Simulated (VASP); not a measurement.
# FeO (I4/mmm) in VASP: single point with PBEsol+U

Aim: the single point of FeO with PBEsol+U.

All numbers are computed with VASP 6.6.1; they aren't measurements. Logs are shortened: lines on timing, memory, paths and dates and some standing lists are left out, and cuts for length are marked.

### Step 1. The cell of the first run

The structure is tetragonal, space group I4/mmm (No. 139). Conventional cell: a = 3.204 Å, b = 3.204 Å, c = 4.167 Å, α = 90.00°, β = 90.00°, γ = 90.00°. Fe (site symmetry 4/mmm) has 6 O at 2.08 to 2.27 Å within 2.8 Å. Within 2.8 Å of O (site symmetry 4/mmm) lie 6 Fe at 2.08 to 2.27 Å.

### Step 2. Single point, PBEsol+U, collinear spin, antiferromagnetic start

INCAR

```
PREC     = Accurate       # precision mode
ENCUT    = 520            # plane-wave cutoff, eV
EDIFF    = 1E-7           # SCF threshold, eV
ISMEAR   = -1             # smearing method
SIGMA    = 0.05           # smearing width, eV
LREAL    = False          # projectors in reciprocal space
LASPH    = True           # aspherical terms in the spheres
NELM     = 150            # most SCF steps
ALGO     = Normal         # electronic algorithm
ISIF     = 2              # what is computed and relaxed
LWAVE    = False          # write WAVECAR
LCHARG   = True           # write CHGCAR
ISPIN    = 2              # spin polarisation
MAGMOM   = 3.75 -3.75 0 0 # initial moments
LORBIT   = 11             # projections on sites
LMAXMIX  = 4              # l up to which the mixer works
LDAU     = True           # DFT+U
LDAUTYPE = 2            
LDAUL    = 2 -1           # shell
LDAUU    = 5.62 0         # U, eV
LDAUJ    = 0 0          
LDAUPRINT= 1            
GGA      = PS             # functional
LELF     = True           # ELF
LVHAR    = True         
NBANDS   = 26             # bands
```

KPOINTS

```
regular mesh
0
Gamma
  10 10 6
```

POSCAR

```
FeO
1.0
    2.6281662533     -1.6021035014      0.0000000000
    2.6281662533      1.6021035014      0.0000000000
   -1.3498295265      0.0000000000      5.0800586090
Fe O
2 2
Direct
    0.5000000000      0.5000000000      0.5000000000
    0.0000000000      0.0000000000      0.0000000000
    0.7500000000      0.7500000000      0.2500000000
    0.2500000000      0.2500000000      0.7500000000
```

Potentials or basis: VASP PAW PBE potentials, release 64 (Fe, O).

Command:

```bash
$ cat potpaw_PBE.64/Fe/POTCAR potpaw_PBE.64/O/POTCAR > POTCAR
$ mpirun -np 1 vasp_std > vasp.out
```

OUTCAR:

```text
PREC = Accurate
   ENCUT = 520
   EDIFF = 1E-7
   ISMEAR = -1
   LREAL = False
   LASPH = True
   NELM = 150
   ISIF = 2
   ISPIN = 2
   LORBIT = 11
   GGA = PS

 ion  position               nearest neighbor table
   1  0.500  0.500  0.500-   3 2.08   4 2.08   4 2.27   4 2.27   3 2.27   3 2.27   2 3.08   2 3.08
                             2 3.08   2 3.08
   2  0.000  0.000  0.000-   3 2.08   4 2.08   3 2.27   3 2.27   4 2.27   4 2.27   1 3.08   1 3.08
                             1 3.08   1 3.08
   3  0.750  0.750  0.250-   1 2.08   2 2.08   1 2.27   1 2.27   2 2.27   2 2.27
   4  0.250  0.250  0.750-   1 2.08   2 2.08   2 2.27   2 2.27   1 2.27   1 2.27

  LATTYP: Found a base centered monoclinic cell.
 ALAT       =     5.2563325066
 B/A-ratio  =     0.6095898611
 C/A-ratio  =     1.0000000688
 COS(beta)  =    -0.2568006175

  Lattice vectors:

 A1 = (   2.6281662533,  -1.6021035014,   0.0000000000)
 A2 = (   2.6281662533,   1.6021035014,   0.0000000000)
 A3 = (  -1.3498295265,   0.0000000000,   5.0800586090)

Analysis of symmetry for initial positions (statically):
=====================================================================
 Subroutine PRICEL returns following result:

  LATTYP: Found a body centered tetragonal cell.
 ALAT       =     3.2042066493
 C/A-ratio  =     1.3004106651
[... 12 lines left out ...]
 Subroutine GETGRP returns: Found  4 space group operations
 (whereof  4 operations were pure point group operations)
 out of a pool of  4 trial point group operations.

The static configuration has the point symmetry C_2h.

Analysis of symmetry for dynamics (positions and initial velocities):
=====================================================================
 Subroutine PRICEL returns following result:

  LATTYP: Found a body centered tetragonal cell.
 ALAT       =     3.2042066493
 C/A-ratio  =     1.3004106651
[... 12 lines left out ...]
 Subroutine GETGRP returns: Found  4 space group operations
 (whereof  4 operations were pure point group operations)
 out of a pool of  4 trial point group operations.

The dynamic configuration has the point symmetry C_2h.

Analysis of structural, dynamic, and magnetic symmetry:
=====================================================================
 Subroutine PRICEL returns following result:

  LATTYP: Found a body centered tetragonal cell.
 ALAT       =     3.2042066493
 C/A-ratio  =     1.3004106651
[... 12 lines left out ...]
 Subroutine GETGRP returns: Found  4 space group operations
 (whereof  4 operations were pure point group operations)
 out of a pool of  4 trial point group operations.

The overall configuration has the point symmetry C_2h.

 Subroutine INISYM returns: Found  4 space group operations
 (whereof  4 operations are pure point group operations),
 and found     2 'primitive' translations

----------------------------------------------------------------------------------------

                                     Primitive cell

  volume of cell :      21.3901

  direct lattice vectors                    reciprocal lattice vectors
    -0.674914763  1.602103501  2.540029304    -0.000000000  0.000000000  0.393696245
    -2.628166253 -1.602103501  0.000000000    -0.190246716 -0.312089699  0.146297400
     2.628166253 -1.602103501  0.000000000     0.190246716 -0.312089699  0.247398846

  length of vectors
     3.077985451  3.077985296  3.077985296     0.393696245  0.393696231  0.441361510

  position of ions in fractional coordinates (direct lattice)
     1.000000000  0.000000000  1.000000000
     0.500000000  0.500000000  1.000000000

  ion indices of the primitive-cell ions
   primitive index   ion index
                 1           1
                 2           3

----------------------------------------------------------------------------------------

 KPOINTS: regular mesh

Automatic generation of k-mesh.
 Grid dimensions read from file:
[... 91 lines left out ...]
   angular momentum for each species LDAUL =     2   -1
   U (eV)           for each species LDAUU =   5.6  0.0
   J (eV)           for each species LDAUJ =   0.0  0.0
   GGA     = PS    functional components
   LHFCALC =     F    Hartree Fock is set to
   AEXX    =    0.0000 exact exchange contribution
   IVDW    =     0    specifies the selected vdW correction
   LEPSILON=     F    determine dielectric tensor
   LRPA    =     F    only Hartree local field effects (RPA)
 spin polarized calculation
  energy-cutoff  :      520.00
  volume of cell :       42.78
 maximum number of plane-waves:      1164
   NGX = 11   NGY = 11   NGZ = 19

 number of electron      27.9999993 magnetization       0.0000000

atom =   1  type =  1  l = 2

 onsite density matrix

spin component  1

  0.9835  0.0145 -0.0000  0.0000  0.0000
  0.0145  0.9934 -0.0000  0.0000  0.0000
 -0.0000 -0.0000  0.9721 -0.0040  0.0000
  0.0000  0.0000 -0.0040  1.0102 -0.0263
  0.0000  0.0000  0.0000 -0.0263  0.9867

spin component  2

  0.0434  0.0194 -0.0000  0.0000  0.0000
  0.0194  0.0498 -0.0000 -0.0000  0.0000
 -0.0000 -0.0000  0.3012  0.2395  0.3504
  0.0000 -0.0000  0.2395  0.3115  0.2665
  0.0000  0.0000  0.3504  0.2665  0.4958

 occupancies and eigenvectors

  o =  0.0270  v =  0.0000  0.0000  0.0000  0.0000  0.0000 -0.7626  0.6468  0.0000 -0.0000 -0.0000      0.0000  0.0000  0.0000  0.0000  0.0000  0.0000  0.0000  0.0000  0.0000  0.0000
  o =  0.0271  v =  0.0000  0.0000  0.0000  0.0000  0.0000 -0.0000  0.0000 -0.8384  0.2544  0.4820      0.0000  0.0000  0.0000  0.0000  0.0000  0.0000  0.0000  0.0000  0.0000  0.0000
  o =  0.0663  v =  0.0000  0.0000  0.0000  0.0000  0.0000 -0.6468 -0.7626  0.0000 -0.0000 -0.0000      0.0000  0.0000  0.0000  0.0000  0.0000  0.0000  0.0000  0.0000  0.0000  0.0000
  o =  0.1221  v =  0.0000  0.0000  0.0000  0.0000  0.0000  0.0000  0.0000  0.0580 -0.8377  0.5430      0.0000  0.0000  0.0000  0.0000  0.0000  0.0000  0.0000  0.0000  0.0000  0.0000
  o =  0.9593  v =  0.0000  0.0000  0.0000  0.0000  0.0000 -0.0000  0.0000 -0.5420 -0.4832 -0.6876      0.0000  0.0000  0.0000  0.0000  0.0000  0.0000  0.0000  0.0000  0.0000  0.0000
  o =  0.9684  v =  0.0000  0.0000 -0.5253 -0.4876 -0.6974  0.0000  0.0000  0.0000  0.0000  0.0000      0.0000  0.0000  0.0000  0.0000  0.0000  0.0000  0.0000  0.0000  0.0000  0.0000
  o =  0.9732  v = -0.8136  0.5815 -0.0000  0.0000  0.0000  0.0000  0.0000  0.0000  0.0000  0.0000      0.0000  0.0000  0.0000  0.0000  0.0000  0.0000  0.0000  0.0000  0.0000  0.0000
  o =  0.9732  v =  0.0000 -0.0000 -0.8487  0.2415  0.4705  0.0000  0.0000  0.0000  0.0000  0.0000      0.0000  0.0000  0.0000  0.0000  0.0000  0.0000  0.0000  0.0000  0.0000  0.0000
  o =  1.0038  v = -0.5815 -0.8136  0.0000 -0.0000 -0.0000  0.0000  0.0000  0.0000  0.0000  0.0000      0.0000  0.0000  0.0000  0.0000  0.0000  0.0000  0.0000  0.0000  0.0000  0.0000
  o =  1.0274  v =  0.0000  0.0000 -0.0610  0.8390 -0.5407  0.0000  0.0000  0.0000  0.0000  0.0000      0.0000  0.0000  0.0000  0.0000  0.0000  0.0000  0.0000  0.0000  0.0000  0.0000

atom =   2  type =  1  l = 2

 onsite density matrix

spin component  1

  0.0434  0.0194  0.0000  0.0000  0.0000
  0.0194  0.0498 -0.0000 -0.0000  0.0000
  0.0000 -0.0000  0.3012  0.2395  0.3504
  0.0000 -0.0000  0.2395  0.3115  0.2665
  0.0000  0.0000  0.3504  0.2665  0.4958

spin component  2

  0.9835  0.0145 -0.0000  0.0000  0.0000
  0.0145  0.9934  0.0000  0.0000  0.0000
 -0.0000  0.0000  0.9721 -0.0040  0.0000
  0.0000  0.0000 -0.0040  1.0102 -0.0263
  0.0000  0.0000  0.0000 -0.0263  0.9867

 occupancies and eigenvectors

  o =  0.0270  v =  0.7626 -0.6468 -0.0000  0.0000  0.0000  0.0000  0.0000  0.0000  0.0000  0.0000      0.0000  0.0000  0.0000  0.0000  0.0000  0.0000  0.0000  0.0000  0.0000  0.0000
  o =  0.0271  v = -0.0000  0.0000 -0.8384  0.2544  0.4820  0.0000  0.0000  0.0000  0.0000  0.0000      0.0000  0.0000  0.0000  0.0000  0.0000  0.0000  0.0000  0.0000  0.0000  0.0000
  o =  0.0663  v = -0.6468 -0.7626  0.0000 -0.0000 -0.0000  0.0000  0.0000  0.0000  0.0000  0.0000      0.0000  0.0000  0.0000  0.0000  0.0000  0.0000  0.0000  0.0000  0.0000  0.0000
  o =  0.1221  v = -0.0000 -0.0000 -0.0580  0.8377 -0.5430  0.0000  0.0000  0.0000  0.0000  0.0000      0.0000  0.0000  0.0000  0.0000  0.0000  0.0000  0.0000  0.0000  0.0000  0.0000
  o =  0.9593  v =  0.0000 -0.0000  0.5420  0.4832  0.6876  0.0000  0.0000  0.0000  0.0000  0.0000      0.0000  0.0000  0.0000  0.0000  0.0000  0.0000  0.0000  0.0000  0.0000  0.0000
  o =  0.9684  v =  0.0000  0.0000  0.0000  0.0000  0.0000  0.0000 -0.0000  0.5253  0.4876  0.6974      0.0000  0.0000  0.0000  0.0000  0.0000  0.0000  0.0000  0.0000  0.0000  0.0000
  o =  0.9732  v =  0.0000  0.0000  0.0000  0.0000  0.0000 -0.8136  0.5815 -0.0000  0.0000  0.0000      0.0000  0.0000  0.0000  0.0000  0.0000  0.0000  0.0000  0.0000  0.0000  0.0000
  o =  0.9732  v =  0.0000  0.0000  0.0000  0.0000  0.0000  0.0000 -0.0000 -0.8487  0.2415  0.4705      0.0000  0.0000  0.0000  0.0000  0.0000  0.0000  0.0000  0.0000  0.0000  0.0000
  o =  1.0038  v =  0.0000  0.0000  0.0000  0.0000  0.0000 -0.5815 -0.8136  0.0000 -0.0000 -0.0000      0.0000  0.0000  0.0000  0.0000  0.0000  0.0000  0.0000  0.0000  0.0000  0.0000
  o =  1.0274  v =  0.0000  0.0000  0.0000  0.0000  0.0000  0.0000 -0.0000 -0.0610  0.8390 -0.5407      0.0000  0.0000  0.0000  0.0000  0.0000  0.0000  0.0000  0.0000  0.0000  0.0000

 number of electron      27.9999993 magnetization      -0.0000000

 Free energy of the ion-electron system (eV)
  ---------------------------------------------------
  ext. energy  EPLUGINS =         0.00000000
  ---------------------------------------------------
  free energy    TOTEN  =       -28.12277456 eV

  energy without entropy =      -28.12277456  energy(sigma->0) =      -28.12277456

 E-fermi :   4.6444     XC(G=0): -11.9503

 val. band max:        3.4952369698   @ k =   0.5000   0.0000   0.5000
 cond. band min:       5.5735462536   @ k =   0.0000   0.0000   0.0000
 fundamental gap:      2.0783092839
 Fermi energy:         4.6444052970

 spin component 1

 k-point     1 :       0.0000    0.0000    0.0000
  band No.  band energies     occupation
      1     -14.4057      1.00000
      2     -13.3227      1.00000
      3      -3.0847      1.00000
      4      -2.3670      1.00000
      5      -1.8469      1.00000
      6      -0.9106      1.00000
[... 1385 lines left out ...]
     25      18.3384      0.00000
     26      19.6564      0.00000

 [... further k-points ...]
[... 5 lines left out ...]
  --------------------------------------------------------------------------------------
  -------------------------------------------------------------------------------------
  Total       -2.3777337     -2.1491851     -2.6421160      0.0000000      0.0000000      0.3491696
  in kB      -89.0495393    -80.4900641    -98.9510354      0.0000000      0.0000000     13.0769015
  external PRESSURE =     -89.4968796 kB  Pullay stress =       0.0000000 kB

 VOLUME and BASIS-vectors are now :
 -----------------------------------------------------------------------------
  energy-cutoff  :      520.00
  volume of cell :       42.78
      direct lattice vectors                 reciprocal lattice vectors
     2.628166253 -1.602103501  0.000000000     0.190246716 -0.312089699  0.050550723
     2.628166253  1.602103501  0.000000000     0.190246716  0.312089699  0.050550723
    -1.349829526  0.000000000  5.080058609     0.000000000  0.000000000  0.196848123

 POSITION                                       TOTAL-FORCE (eV/Angst)
 -----------------------------------------------------------------------------------
      1.95325      0.00000      2.54003        -0.000000      0.000000      0.000000
      0.00000      0.00000      0.00000         0.000000      0.000000      0.000000
      3.60479      0.00000      1.27001         0.000000     -0.000000      0.000000
      0.30171      0.00000      3.81004         0.000000     -0.000000     -0.000000
 -----------------------------------------------------------------------------------
    total drift:                                0.000000     -0.000000     -0.000000

  FREE ENERGIE OF THE ION-ELECTRON SYSTEM (eV)
  ---------------------------------------------------
  free  energy   TOTEN  =       -28.1227745649 eV

  energy  without entropy=      -28.1227745648  energy(sigma->0) =      -28.12277456

 total charge

# of ion       s       p       d       tot
------------------------------------------
    1        0.285   0.340   6.124   6.749
    2        0.285   0.340   6.124   6.749
    3        1.547   3.429   0.000   4.975
    4        1.547   3.429   0.000   4.975
--------------------------------------------------
tot          3.664   7.537  12.248  23.449

 magnetization (x)

# of ion       s       p       d       tot
------------------------------------------
    1        0.018   0.014   3.737   3.770
    2       -0.018  -0.014  -3.737  -3.770
    3        0.000   0.000   0.000   0.000
    4        0.000   0.000   0.000   0.000
--------------------------------------------------
tot          0.000   0.000   0.000   0.000
```

Wall time 18 min (1 thread of Intel Xeon Platinum 8259CL at 2.50GHz (Skylake/Cascade Lake), shared host); peak memory 0.38 GiB.

What came out:

```
Free energy                                           : -28.1228 eV
Pressure                                              : -8.9 GPa
Band gap on the k mesh                                : 2.08 eV
Net moment                                            : 0.00 μB per cell
Site moments                                          : Fe +3.77, -3.77; O +0.00 μB
Valence electrons inside the program's atomic spheres : Fe 6.75; O 4.97
```

Stress tensor (GPa, compression positive):
```
-8.90  0.00  1.31
 0.00 -8.05  0.00
 1.31  0.00 -9.90
```

Levels at points of the mesh, in eV from the valence-band top:
Spin up:
```tsv
k point	band 12	band 13	band 14	band 15	band 16	band 17
(0.00, 0.00, 0.00)	-1.15	-0.91	-0.27	2.08	4.33	4.38
(0.50, 0.00, 0.00)	-1.23	-0.64	-0.08	3.57	5.06	5.22
(0.50, 0.50, 0.00)	-1.35	-0.75	-0.34	5.12	5.20	5.30
(0.00, 0.00, 0.50)	-0.46	-0.28	-0.28	3.87	4.35	4.47
(0.50, 0.00, 0.50)	-1.02	-0.75	0.00	3.59	5.19	5.29
(0.50, 0.50, 0.50)	-1.11	-0.83	-0.80	4.69	5.17	5.19
```
Spin down:
```
           k point  band 11  band 12  band 13  band 14  band 15  band 16  band 17  band 18
(0.00, 0.00, 0.00)    -1.15    -1.15    -0.91    -0.27     2.08     4.33     4.38     5.10
(0.50, 0.00, 0.00)    -2.30    -1.23    -0.64    -0.08     3.57     5.06     5.22     5.77
(0.50, 0.50, 0.00)    -2.54    -1.35    -0.75    -0.34     5.12     5.20     5.30     5.96
(0.00, 0.00, 0.50)    -1.81    -0.46    -0.28    -0.28     3.87     4.35     4.47     4.60
(0.50, 0.00, 0.50)    -1.99    -1.02    -0.75     0.00     3.59     5.19     5.29     5.96
(0.50, 0.50, 0.50)    -2.47    -1.11    -0.83    -0.80     4.69     5.17     5.19     6.06
```

Eigenvalues of the final occupation matrices:
```csv
site,spin,trace,eigenvalues
site 1 d,1,4.95,0.97 0.97 0.97 1.00 1.03
site 1 d,2,1.20,0.03 0.03 0.07 0.12 0.96
site 2 d,1,1.20,0.03 0.03 0.07 0.12 0.96
site 2 d,2,4.95,0.97 0.97 0.97 1.00 1.03
```

Caveat: the PAW data sets were made with another functional, which shifts forces and pressure a little. A k mesh can miss the band edges.
